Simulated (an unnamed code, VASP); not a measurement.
# TaCu3Te4 (P-43m): VASP beside the unnamed code

Aim: how closely do two programs agree when they are given the same cell, functional and k mesh? The cell is taken from a series of runs on this material, whose earlier steps may have relaxed, scaled, displaced or heated it; both programs get it as it stands.

Calculated with the unnamed code; plane waves, with VASP 6.6.1 beside it; r2SCAN.

### 1. The structure

Symmetry: P-43m, No. 215, cubic system. Conventional cell: a = 5.960 Å, b = 5.960 Å, c = 5.960 Å, α = 90.00°, β = 90.00°, γ = 90.00°. Nearest to Ta lie 4 Te at 2.65 Å. Nearest to Cu lie 4 Te at 2.60 Å. Nearest to Te lie 3 Cu at 2.60 Å and 1 Ta at 2.65 Å. Farther neighbours and most contacts between anions are not listed.

### 2. VASP: relaxation of cell and atoms, r2SCAN

The relaxed volume is the usual yardstick between codes: in a stiff, nearly cubic crystal its relative difference is about their pressure difference at one cell divided by the bulk modulus.

Lines of VASP's logs that name or quote its potential files are left out.

Input file INCAR:

```
SYSTEM = TaCu3Te4
PREC = Accurate
ENCUT = 660
EDIFF = 1E-07
NELM = 120
ISMEAR = -1
SIGMA = 0.01
LREAL = .FALSE.
ALGO = Normal
METAGGA = R2SCAN
LASPH = .TRUE.
NBANDS = 42
LORBIT = 11
LWAVE = .FALSE.
LCHARG = .FALSE.
ISIF = 3
IBRION = 2
NSW = 80
EDIFFG = -0.005
GGA_COMPAT = .FALSE.
NELMIN = 4
EFERMI = MIDGAP
LMIXTAU = .TRUE.
KPAR = 2
```

Input file POSCAR:

```
TaCu3Te4
1.0
    5.9598130000      0.0000000000      0.0000000000
    0.0000000000      5.9598130000      0.0000000000
    0.0000000000      0.0000000000      5.9598130000
Ta Cu Te
1 3 4
Direct
    0.0000000000      0.0000000000      0.0000000000
    0.0000000000      0.4999999161      0.0000000000
    0.4999999161      0.0000000000      0.0000000000
    0.0000000000      0.0000000000      0.4999999161
    0.2564773425      0.7435226575      0.7435226575
    0.2564773425      0.2564773425      0.2564773425
    0.7435226575      0.2564773425      0.7435226575
    0.7435226575      0.7435226575      0.2564773425
```

Input file KPOINTS:

```
Automatic mesh
0
Gamma
5 5 5
0 0 0
```

The projector-augmented-wave data sets are Ta_pv, Cu and Te (PBE family, release 64).

Run with:

```
mpirun -np 2 vasp_std
```

Numbers of over 12 decimals in the logs are rounded to 6 here.

Log:

```text
[banner, memory and clock lines left out]
running    2 mpi-ranks, on    1 nodes
 distrk:  each k-point on    1 cores,    2 groups
 distr:  one band on    1 cores,    1 groups

 POSCAR found type information on POSCAR TaCuTe
 POSCAR found :  3 types and       8 ions
|                                                                             |
|               ----> ADVICE to this user running VASP <----                  |
|                                                                             |
|     You enforced a specific xc type in the INCAR file but a different       |
|     [... a line on the potential file left out ...]
|     I HOPE YOU KNOW WHAT YOU ARE DOING!                                     |
|                                                                             |

 LDA part: xc-table for (None), standard interpolation
 POSCAR, INCAR and KPOINTS ok, starting setup
 FFT: planning ... GRIDC
 FFT: planning ... GRID_SOFT
 FFT: planning ... GRID
 WAVECAR not read
 entering main loop
       N       E                     dE             d eps       ncg     rms          rms(c)
DAV:   1     0.497679081133E+03    0.49768E+03   -0.33344E+04   840   0.207E+03
DAV:   2    -0.119005160640E+03   -0.61668E+03   -0.60112E+03   844   0.455E+02
DAV:   3    -0.194385091627E+03   -0.75380E+02   -0.72600E+02  1086   0.179E+02
DAV:   4    -0.199899055367E+03   -0.55140E+01   -0.54318E+01  1336   0.436E+01
DAV:   6    -0.192449341362E+03    0.75545E+01   -0.67693E+01   976   0.166E+02    0.154E+01
DAV:   7    -0.185254938866E+03    0.71944E+01   -0.16433E+01  1120   0.911E+01    0.880E+00
DAV:   8    -0.185450848774E+03   -0.19591E+00   -0.45415E+00  1286   0.301E+01    0.471E+00
DAV:   9    -0.185115445769E+03    0.33540E+00   -0.86764E-01  1352   0.171E+01    0.166E+00
DAV:  10    -0.185373449723E+03   -0.25800E+00   -0.19324E-01   934   0.240E+00    0.122E+00
DAV:  11    -0.185282920756E+03    0.90529E-01   -0.12071E-01  1236   0.368E+00    0.692E-01
DAV:  12    -0.185394590622E+03   -0.11167E+00   -0.13937E-01  1250   0.398E+00    0.303E-01
DAV:  13    -0.185395447151E+03   -0.85653E-03   -0.77181E-03  1344   0.163E+00    0.973E-02
DAV:  14    -0.185395274825E+03    0.17233E-03   -0.86407E-04  1182   0.206E-01    0.428E-02
DAV:  15    -0.185395670026E+03   -0.39520E-03   -0.38093E-04   880   0.108E-01    0.291E-02
DAV:  16    -0.185395640401E+03    0.29625E-04   -0.14637E-04  1192   0.114E-01    0.162E-02
DAV:  17    -0.185395726451E+03   -0.86050E-04   -0.81495E-05   928   0.521E-02    0.700E-03
DAV:  18    -0.185395727790E+03   -0.13387E-05   -0.55889E-06  1156   0.187E-02    0.470E-03
DAV:  19    -0.185395727257E+03    0.53334E-06   -0.11091E-06  1280   0.120E-02    0.276E-03
DAV:  20    -0.185395727394E+03   -0.13732E-06   -0.21689E-07   624   0.684E-03    0.960E-04
DAV:  21    -0.185395727523E+03   -0.12896E-06   -0.10650E-07   480   0.657E-03    0.577E-04
DAV:  22    -0.185395727922E+03   -0.39859E-06   -0.34949E-07   776   0.391E-03    0.478E-04
DAV:  23    -0.185395727875E+03    0.46464E-07   -0.33920E-08   480   0.214E-03
   1 F= -.18539573E+03 E0= -.18539573E+03  d E =-.185396E+03
[...]
2 F= -.18539575E+03 E0= -.18539575E+03  d E =-.271107E-04
[...]
3 F= -.18539582E+03 E0= -.18539582E+03  d E =-.937830E-04
[...]
4 F= -.18539582E+03 E0= -.18539582E+03  d E =-.926080E-04
[...]
5 F= -.18539582E+03 E0= -.18539582E+03  d E =-.892706E-04
[...]
6 F= -.18539584E+03 E0= -.18539584E+03  d E =-.217895E-04
 trial-energy change:   -0.000022  1 .order   -0.000015   -0.000018   -0.000013
 step:   3.3328(harm=  3.3328)  dis= 0.00087  next Energy=  -185.395850 (dE=-0.325E-04)
 bond charge predicted
       N       E                     dE             d eps       ncg     rms          rms(c)
DAV:   1    -0.185396210194E+03   -0.37135E-03   -0.92035E-03  1194   0.140E+00    0.155E-01
DAV:   2    -0.185396094798E+03    0.11540E-03   -0.40169E-03  1050   0.158E+00    0.912E-02
DAV:   3    -0.185395892986E+03    0.20181E-03   -0.96836E-04  1174   0.846E-01    0.356E-02
DAV:   4    -0.185395880201E+03    0.12785E-04   -0.63975E-05  1250   0.603E-02    0.208E-02
DAV:   5    -0.185395871049E+03    0.91520E-05   -0.10024E-05  1336   0.407E-02    0.934E-03
DAV:   6    -0.185395866667E+03    0.43816E-05   -0.29909E-06  1192   0.110E-02    0.457E-03
DAV:   7    -0.185395863993E+03    0.26746E-05   -0.26057E-06  1218   0.158E-02    0.203E-03
DAV:   8    -0.185395864388E+03   -0.39486E-06   -0.10975E-06  1194   0.950E-03    0.135E-03
DAV:   9    -0.185395864301E+03    0.86948E-07   -0.45144E-08   464   0.217E-03
   7 F= -.18539586E+03 E0= -.18539586E+03  d E =-.471548E-04
 curvature:  -1.77 expect dE=-0.124E-05 dE for cont linesearch -0.153E-08
 trial: gam= 0.08954 g(F)=  0.153E-06 g(S)=  0.544E-06 ort =-0.134E-06 (trialstep = 0.139E+01)
 search vector abs. value=  0.840E-06
 reached required accuracy - stopping structural energy minimisation
```

OUTCAR, selected parts (step 2):

```text
ion  position               nearest neighbor table
   1  0.000  0.000  0.000-   5 2.65   6 2.65   7 2.65   8 2.65   3 2.98   4 2.98   2 2.98   4 2.98
                             2 2.98   3 2.98
   2  0.000  0.500  0.000-   6 2.60   7 2.60   5 2.60   8 2.60   1 2.98   1 2.98
   3  0.500  0.000  0.000-   5 2.60   6 2.60   7 2.60   8 2.60   1 2.98   1 2.98
   4  0.000  0.000  0.500-   6 2.60   8 2.60   7 2.60   5 2.60   1 2.98   1 2.98
   5  0.256  0.744  0.744-   3 2.60   4 2.60   2 2.60   1 2.65
   6  0.256  0.256  0.256-   2 2.60   3 2.60   4 2.60   1 2.65
   7  0.744  0.256  0.744-   2 2.60   4 2.60   3 2.60   1 2.65
   8  0.744  0.744  0.256-   4 2.60   3 2.60   2 2.60   1 2.65

  LATTYP: Found a simple cubic cell.
 ALAT       =     5.9598130000

 Subroutine GETGRP returns: Found 24 space group operations
 (whereof 24 operations were pure point group operations)

The static configuration has the point symmetry T_d .

 Found     10 irreducible k-points:

   k-points           NKPTS =     10   k-points in BZ     NKDIM =     10   number of bands    NBANDS=     42

   dimension x,y,z NGX =    50 NGY =   50 NGZ =   50
   dimension x,y,z NGXF=   100 NGYF=  100 NGZF=  100

   ENCUT  =  660.0 eV  48.51 Ry    6.96 a.u.  12.48 12.48 12.48*2*pi/ulx,y,z

   NELECT =      68.0000    total number of electrons

 k-points in reciprocal lattice and weights: Automatic mesh
   0.00000000  0.00000000  0.00000000       0.008
   0.20000000  0.00000000  0.00000000       0.048
   0.40000000  0.00000000  0.00000000       0.048
   0.20000000  0.20000000  0.00000000       0.096
   0.40000000  0.20000000  0.00000000       0.192
   0.40000000  0.40000000  0.00000000       0.096
   0.20000000  0.20000000  0.20000000       0.064
   0.40000000  0.20000000  0.20000000       0.192
   0.40000000  0.40000000  0.20000000       0.192
   0.40000000  0.40000000  0.40000000       0.064

 average (electrostatic) potential at core
       1 -44.2604       2 -71.7287       3 -71.7287       4 -71.7287       5 -94.3988
       6 -94.3988       7 -94.3988       8 -94.3988

 E-fermi :   5.1270

 k-point     1 :       0.0000    0.0000    0.0000
  band No.  band energies     occupation
    ...
     30       2.9874      2.00000
     31       2.9874      2.00000
     32       4.1915      2.00000
     33       4.1915      2.00000
     34       4.1915      2.00000
     35       6.1645      0.00000
     36       6.1645      0.00000
     37       6.3904      0.00000
     38       6.3904      0.00000
     39       6.3904      0.00000
    ...

 k-point     2 :       0.2000    0.0000    0.0000
  band No.  band energies     occupation
    ...
     30       2.9314      2.00000
     31       2.9314      2.00000
     32       3.8594      2.00000
     33       4.1359      2.00000
     34       4.1359      2.00000
     35       6.0370      0.00000
     36       6.3322      0.00000
     37       6.4237      0.00000
     38       6.5215      0.00000
     39       6.5215      0.00000
    ...

 k-point     3 :       0.4000    0.0000    0.0000
  band No.  band energies     occupation
    ...
     30       2.9562      2.00000
     31       2.9562      2.00000
     32       3.3489      2.00000
     33       4.0339      2.00000
     34       4.0339      2.00000
     35       5.8829      0.00000
     36       6.3880      0.00000
     37       6.6814      0.00000
     38       6.6814      0.00000
     39       6.7421      0.00000
    ...

  Total        0.0054844      0.0054844      0.0054844      0.0000000      0.0000000     -0.0000000
  in kB        0.0414226      0.0414226      0.0414226      0.0000000      0.0000000     -0.0000000
  external PRESSURE =       0.0414226 kB  Pullay stress =       0.0000000 kB

  energy-cutoff  :      660.00
  volume of cell :      212.13
      direct lattice vectors                 reciprocal lattice vectors
     5.963965786 -0.000000000 -0.000000000     0.167673665  0.000000000  0.000000000
    -0.000000000  5.963965786  0.000000000     0.000000000  0.167673665  0.000000000
    -0.000000000 -0.000000000  5.963965786     0.000000000 -0.000000000  0.167673665

 POSITION                                       TOTAL-FORCE (eV/Angst)
 -----------------------------------------------------------------------------------
      0.00000      0.00000      0.00000         0.000000     -0.000000     -0.000000
     -0.00000      2.98198      0.00000        -0.000000     -0.000000      0.000000
      2.98198     -0.00000     -0.00000         0.000000     -0.000000      0.000000
     -0.00000     -0.00000      2.98198        -0.000000     -0.000000     -0.000000
      1.52888      4.43509      4.43509         0.000515     -0.000515     -0.000515
      1.52888      1.52888      1.52888         0.000515      0.000515      0.000515
      4.43509      1.52888      4.43509        -0.000515      0.000515     -0.000515
      4.43509      4.43509      1.52888        -0.000515     -0.000515      0.000515
 -----------------------------------------------------------------------------------
    total drift:                                0.000072      0.000072      0.000072

  FREE ENERGIE OF THE ION-ELECTRON SYSTEM (eV)
  ---------------------------------------------------
  free  energy   TOTEN  =      -185.3958643006 eV

  energy  without entropy=     -185.3958643006  energy(sigma->0) =     -185.39586430

 reached required accuracy - stopping structural energy minimisation

 total charge
# of ion       s       p       d       tot
------------------------------------------
    1        0.323   6.150   2.355   8.828
    2        0.398   0.375   9.232  10.006
    3        0.398   0.375   9.232  10.006
    4        0.398   0.375   9.232  10.006
    5        1.370   2.060   0.054   3.484
    6        1.370   2.060   0.054   3.484
    7        1.370   2.060   0.054   3.484
    8        1.370   2.060   0.054   3.484
--------------------------------------------------
tot          6.998  15.515  30.267  52.780

[... 3 further parts left out ...]
```

This run has no spin polarisation, so a moment on Cu, if there is one, isn't seen. The run keeps the 24 symmetry operations of its start, so it cannot find a distortion of lower symmetry.

[end of part 1 of 2]

[Lines on the potential files, build, host, timing and source positions are cut from VASP's logs without a mark.]

[Logs are printed without paths, hosts, clocks, repeated set-up lines and the standing remarks that a program may print on its own settings, such as how far it seeks lower states.]

[Hosts, paths, dates, database ids (printed as entryN), source tags and the programs' standing remarks are cut or masked in the printed files.]

[VASP runs that did not converge can be left out without a line of their own.]
